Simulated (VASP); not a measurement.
# Sc3TlB in VASP: notebook

The runs below take Sc3TlB through single point, with PBEsol.

All numbers are computed with VASP 6.6.1; they aren't measurements. Logs are shortened: lines on timing, memory, paths and dates and some standing lists are left out, and cuts for length are marked.

## (1) The cell of the first run

It takes space group Pm-3m (No. 221, cubic). Conventional cell: a = 4.520 Å, b = 4.520 Å, c = 4.520 Å, α = 90.00°, β = 90.00°, γ = 90.00°. Within 3.0 Å of Sc (site symmetry 4/mmm) lie 2 B at 2.26 Å. Within 4.2 Å of Tl (site symmetry m-3m) lie 12 Sc at 3.20 Å and 8 B at 3.91 Å. Within 3.0 Å of B (site symmetry m-3m) lie 6 Sc at 2.26 Å.

## (2) Single point, PBEsol

The input, INCAR:

```
ALGO = Normal
EDIFF = 1E-6
ENCUT = 520
GGA = PS
ISIF = 2
ISMEAR = -1
LASPH = T
LCHARG = T
LELF = T
LREAL = F
LVHAR = T
LWAVE = F
NBANDS = 32
NELM = 100
PREC = Accurate
SIGMA = 0.05
```

The input, KPOINTS:

```
k-points
0
Gamma
  8 8 8
```

The input, POSCAR:

```
Sc3TlB
1.0
    4.5200000000      0.0000000000      0.0000000000
    0.0000000000      4.5200000000      0.0000000000
    0.0000000000      0.0000000000      4.5200000000
Sc Tl B
3 1 1
Direct
    0.0000000000      0.5000000000      0.5000000000
    0.5000000000      0.0000000000      0.5000000000
    0.5000000000      0.5000000000      0.0000000000
    0.0000000000      0.0000000000      0.0000000000
    0.5000000000      0.5000000000      0.5000000000
```

Potentials or basis: VASP PAW PBE potentials, release 64 (Sc_sv, Tl_d, B).

Launch:

```sh
cat potpaw_PBE.64/Sc_sv/POTCAR potpaw_PBE.64/Tl_d/POTCAR potpaw_PBE.64/B/POTCAR > POTCAR
mpirun -np 1 vasp_std > vasp.out
```

OUTCAR:

```text
EDIFF = 1E-6
   ENCUT = 520
   GGA = PS
   ISIF = 2
   ISMEAR = -1
   LASPH = T
   LREAL = F
   NELM = 100
   PREC = Accurate

 ion  position               nearest neighbor table
   1  0.000  0.500  0.500-   5 2.26   5 2.26   4 3.20   2 3.20   3 3.20   4 3.20   2 3.20   4 3.20
                             4 3.20   2 3.20   3 3.20   3 3.20   3 3.20   2 3.20
   2  0.500  0.000  0.500-   5 2.26   5 2.26   4 3.20   1 3.20   3 3.20   4 3.20   1 3.20   3 3.20
                             3 3.20   3 3.20   1 3.20   4 3.20   4 3.20   1 3.20
   3  0.500  0.500  0.000-   5 2.26   5 2.26   4 3.20   1 3.20   1 3.20   2 3.20   2 3.20   2 3.20
                             4 3.20   2 3.20   1 3.20   4 3.20   1 3.20   4 3.20
   4  0.000  0.000  0.000-   1 3.20   2 3.20   3 3.20   1 3.20   2 3.20   1 3.20   3 3.20   1 3.20
                             2 3.20   3 3.20   2 3.20   3 3.20
   5  0.500  0.500  0.500-   1 2.26   2 2.26   3 2.26   3 2.26   2 2.26   1 2.26

  LATTYP: Found a simple cubic cell.
 ALAT       =     4.5200000000

  Lattice vectors:

 A1 = (   4.5200000000,   0.0000000000,   0.0000000000)
 A2 = (   0.0000000000,   4.5200000000,   0.0000000000)
 A3 = (   0.0000000000,   0.0000000000,   4.5200000000)

Analysis of symmetry for initial positions (statically):
=====================================================================
 Subroutine PRICEL returns:
 Original cell was already a primitive cell.

 Routine SETGRP: Setting up the symmetry group for a
 simple cubic supercell.

 Subroutine GETGRP returns: Found 48 space group operations
 (whereof 48 operations were pure point group operations)
 out of a pool of 48 trial point group operations.

The static configuration has the point symmetry O_h .

Analysis of symmetry for dynamics (positions and initial velocities):
=====================================================================
 Subroutine PRICEL returns:
 Original cell was already a primitive cell.

 Routine SETGRP: Setting up the symmetry group for a
 simple cubic supercell.

 Subroutine GETGRP returns: Found 48 space group operations
 (whereof 48 operations were pure point group operations)
 out of a pool of 48 trial point group operations.

The dynamic configuration has the point symmetry O_h .

 Subroutine INISYM returns: Found 48 space group operations
 (whereof 48 operations are pure point group operations),
 and found     1 'primitive' translations

----------------------------------------------------------------------------------------

                                     Primitive cell

  volume of cell :      92.3454

  direct lattice vectors                    reciprocal lattice vectors
     4.520000000  0.000000000  0.000000000     0.221238938  0.000000000  0.000000000
     0.000000000  4.520000000  0.000000000     0.000000000  0.221238938  0.000000000
     0.000000000  0.000000000  4.520000000     0.000000000  0.000000000  0.221238938

  length of vectors
     4.520000000  4.520000000  4.520000000     0.221238938  0.221238938  0.221238938

  position of ions in fractional coordinates (direct lattice)
     0.000000000  0.500000000  0.500000000
     0.500000000  0.000000000  0.500000000
     0.500000000  0.500000000  0.000000000
     0.000000000  0.000000000  0.000000000
     0.500000000  0.500000000  0.500000000

  ion indices of the primitive-cell ions
   primitive index   ion index
                 1           1
                 2           2
                 3           3
                 4           4
                 5           5

----------------------------------------------------------------------------------------

 KPOINTS: k-points

Automatic generation of k-mesh.
 Grid dimensions read from file:
 generate k-points for:    8    8    8

 Generating k-lattice:

  Cartesian coordinates                     Fractional coordinates (reciprocal lattice)
     0.027654867  0.000000000  0.000000000     0.125000000  0.000000000  0.000000000
     0.000000000  0.027654867  0.000000000     0.000000000  0.125000000  0.000000000
     0.000000000  0.000000000  0.027654867     0.000000000  0.000000000  0.125000000

  Length of vectors
     0.027654867  0.027654867  0.027654867

  Shift w.r.t. Gamma in fractional coordinates (k-lattice)
     0.000000000  0.000000000  0.000000000

 Subroutine IBZKPT returns following result:
 ===========================================

 Found     35 irreducible k-points:

 Following reciprocal coordinates:
            Coordinates               Weight
  0.000000  0.000000  0.000000      1.000000
  0.125000  0.000000  0.000000      6.000000
  0.250000  0.000000  0.000000      6.000000
  0.375000  0.000000  0.000000      6.000000
  0.500000  0.000000  0.000000      3.000000
  0.125000  0.125000  0.000000     12.000000
[... 16 lines left out ...]
  0.375000  0.375000  0.125000     24.000000
  0.500000  0.375000  0.125000     24.000000
 [... further k-points ...]
   k-points           NKPTS =     35   k-points in BZ     NKDIM =     35   number of bands    NBANDS=     32
   number of dos      NEDOS =    301   number of ions     NIONS =      5
   total plane-waves  NPLWV =  46656
   dimension x,y,z NGX =    36 NGY =   36 NGZ =   36
   dimension x,y,z NGXF=    72 NGYF=   72 NGZF=   72
   ions per type =               3   1   1
   NGX,Y,Z   is equivalent  to a cutoff of  13.24, 13.24, 13.24 a.u.
   NGXF,Y,Z  is equivalent  to a cutoff of  26.48, 26.48, 26.48 a.u.
 SYSTEM =  unknown system
   PREC   = accura    normal or accurate (medium, high low for compatibility)
   ISTART =      0    job   : 0-new  1-cont  2-samecut
   ICHARG =      2    charge: 1-file 2-atom 10-const
   ISPIN  =      1    spin polarized calculation?
   LNONCOLLINEAR =      F non collinear calculations
   LSORBIT =      F    spin-orbit coupling
   LASPH  =      T    aspherical Exc in radial PAW
   ENCUT  =  520.0 eV  38.22 Ry    6.18 a.u.   8.40  8.40  8.40*2*pi/ulx,y,z
   NELM   =    100;   NELMIN=  2; NELMDL= -5     # of ELM steps
   EDIFF  = 0.1E-05   stopping-criterion for ELM
   LREAL  =      F    real-space projection
   EDIFFG = 0.1E-04   stopping-criterion for IOM
   NSW    =      0    number of steps for IOM
   IBRION =     -1    ionic relax: 0-MD 1-quasi-New 2-CG
   NFREE  =      0    steps in history (QN), initial steepest desc. (CG)
   ISIF   =      2    stress and relaxation
   ISYM   =      2    0-nonsym 1-usesym 2-fastsym
   POTIM  = 0.5000    time-step for ionic-motion
   TEBEG  =    0.0;   TEEND  =   0.0 temperature during run
   PSTRESS=    0.0 pullay stress
   NELECT =      49.0000    total number of electrons
   NUPDOWN=      -1.0000    fix difference up-down
   EMIN   =  10.00;   EMAX   =-10.00  energy-range for DOS
   EFERMI =   0.00;   METHOD = LEGACY
   ISMEAR =    -1;   SIGMA  =   0.05  broadening in eV -4-tet -1-fermi 0-gaus
   EFERMI_NEDOS =   21; number of points for ismear=-14 and -15
   IALGO  =     38    algorithm
   IMIX   =      4    mixing-type and parameters
     AMIX     =   0.40;   BMIX     =  1.00
     AMIX_MAG =   1.60;   BMIX_MAG =  1.00
  volume/ion in A,a.u.               =      18.47       124.64
  Fermi-wavevector in a.u.,A,eV,Ry     =   1.325364  2.504574 23.899845  1.756589
  Thomas-Fermi vector in A             =   2.454830
   LORBIT       =      0    0 simple, 1 ext, 2 COOP (PROOUT), +10 PAW based schemes
   GGA     = PS    functional components
   LHFCALC =     F    Hartree Fock is set to
   AEXX    =    0.0000 exact exchange contribution
   IVDW    =     0    specifies the selected vdW correction
   LEPSILON=     F    determine dielectric tensor
   LRPA    =     F    only Hartree local field effects (RPA)
 non-spin polarized calculation
  energy-cutoff  :      520.00
  volume of cell :       92.35
 maximum number of plane-waves:      2517
 NGX is ok and might be reduce to    36
   NGX = 17   NGY = 17   NGZ = 17

 number of electron      49.0000018 magnetization

 Free energy of the ion-electron system (eV)
  ---------------------------------------------------
  ext. energy  EPLUGINS =         0.00000000
  ---------------------------------------------------
  free energy    TOTEN  =       -31.27411475 eV

  energy without entropy =      -31.23662325  energy(sigma->0) =      -31.25536900

 E-fermi :   5.1187     XC(G=0): -10.9726

 val. band max:        5.0850893066   @ k =   0.1250   0.0000   0.0000
 cond. band min:       5.1204793544   @ k =   0.2500   0.1250   0.0000
 fundamental gap:      0.0353900478
 Fermi energy:         5.1187061048

 k-point     1 :       0.0000    0.0000    0.0000
  band No.  band energies     occupation
      1     -43.3142      2.00000
      2     -43.2291      2.00000
      3     -43.2291      2.00000
      4     -22.2244      2.00000
      5     -22.2244      2.00000
      6     -22.2244      2.00000
[... 24 lines left out ...]
     31       8.8937      0.00000
     32       8.8937      0.00000

 k-point     2 :       0.1250    0.0000    0.0000
  band No.  band energies     occupation
      1     -43.3114      2.00000
      2     -43.2320      2.00000
      3     -43.2290      2.00000
      4     -22.2169      2.00000
      5     -22.2169      2.00000
      6     -22.2141      2.00000
[... 24 lines left out ...]
     31       8.2289      0.00000
     32       8.9286      0.00000

 k-point     3 :       0.2500    0.0000    0.0000
  band No.  band energies     occupation
      1     -43.3034      2.00000
      2     -43.2400      2.00000
      3     -43.2290      2.00000
      4     -22.1966      2.00000
      5     -22.1966      2.00000
      6     -22.1857      2.00000
[... 24 lines left out ...]
     31       8.0827      0.00000
     32       8.8891      0.00000

 k-point     4 :       0.3750    0.0000    0.0000
  band No.  band energies     occupation
      1     -43.2925      2.00000
      2     -43.2509      2.00000
      3     -43.2289      2.00000
      4     -22.1710      2.00000
      5     -22.1710      2.00000
      6     -22.1494      2.00000
[... 654 lines left out ...]
     31       8.4737      0.00000
     32       8.5084      0.00000

 k-point    23 :       0.3750    0.3750    0.1250
  band No.  band energies     occupation
      1     -43.2737      2.00000
      2     -43.2532      2.00000
      3     -43.2450      2.00000
      4     -22.2285      2.00000
      5     -22.1780      2.00000
      6     -22.1450      2.00000
[... 24 lines left out ...]
     31       8.0847      0.00000
     32       8.5740      0.00000

 k-point    24 :       0.5000    0.3750    0.1250
  band No.  band energies     occupation
      1     -43.2673      2.00000
      2     -43.2574      2.00000
      3     -43.2472      2.00000
      4     -22.2326      2.00000
      5     -22.1742      2.00000
      6     -22.1483      2.00000
[... 24 lines left out ...]
     31       8.0584      0.00000
     32       8.5825      0.00000

 [... further k-points ...]

------------------------ aborting loop because EDIFF is reached ----------------------------------------

  FORCE on cell =-STRESS in cart. coord.  units (eV):
  Direction    XX          YY          ZZ          XY          YZ          ZX
  --------------------------------------------------------------------------------------
  -------------------------------------------------------------------------------------
  Total        4.0954629      4.0954629      4.0954629     -0.0000000     -0.0000000      0.0000000
  in kB       71.0555947     71.0555947     71.0555947     -0.0000000     -0.0000000      0.0000000
  external PRESSURE =      71.0555947 kB  Pullay stress =       0.0000000 kB

 VOLUME and BASIS-vectors are now :
 -----------------------------------------------------------------------------
  energy-cutoff  :      520.00
  volume of cell :       92.35
      direct lattice vectors                 reciprocal lattice vectors
     4.520000000  0.000000000  0.000000000     0.221238938  0.000000000  0.000000000
     0.000000000  4.520000000  0.000000000     0.000000000  0.221238938  0.000000000
     0.000000000  0.000000000  4.520000000     0.000000000  0.000000000  0.221238938

 POSITION                                       TOTAL-FORCE (eV/Angst)
 -----------------------------------------------------------------------------------
      0.00000      2.26000      2.26000         0.000000      0.000000      0.000000
      2.26000      0.00000      2.26000         0.000000      0.000000      0.000000
      2.26000      2.26000      0.00000         0.000000      0.000000      0.000000
      0.00000      0.00000      0.00000         0.000000      0.000000      0.000000
      2.26000      2.26000      2.26000         0.000000      0.000000      0.000000
 -----------------------------------------------------------------------------------
    total drift:                                0.000000      0.000000      0.000000

  FREE ENERGIE OF THE ION-ELECTRON SYSTEM (eV)
  ---------------------------------------------------
  free  energy   TOTEN  =       -31.2741147500 eV

  energy  without entropy=      -31.2366232471  energy(sigma->0) =      -31.25536900
```

Wall time 2.1 min (1 thread of Intel Xeon Platinum 8259CL at 2.50GHz (Skylake/Cascade Lake), shared host); peak memory 0.26 GiB.

What came out:

```
Free energy            : -31.2741 eV
Pressure               : 7.1 GPa
Band gap on the k mesh : zero (an odd number of electrons rules out a gap without spin polarisation)
```

Caveat: the cell stands under pressure; the PAW data sets were made with another functional, which shifts forces and pressure a little; spin-orbit coupling is left out, which moves the levels of the heavy elements.

(Continued in part 2 of 2.)

The gap in the log of VASP goes by the Fermi energy; the results here count the filled bands.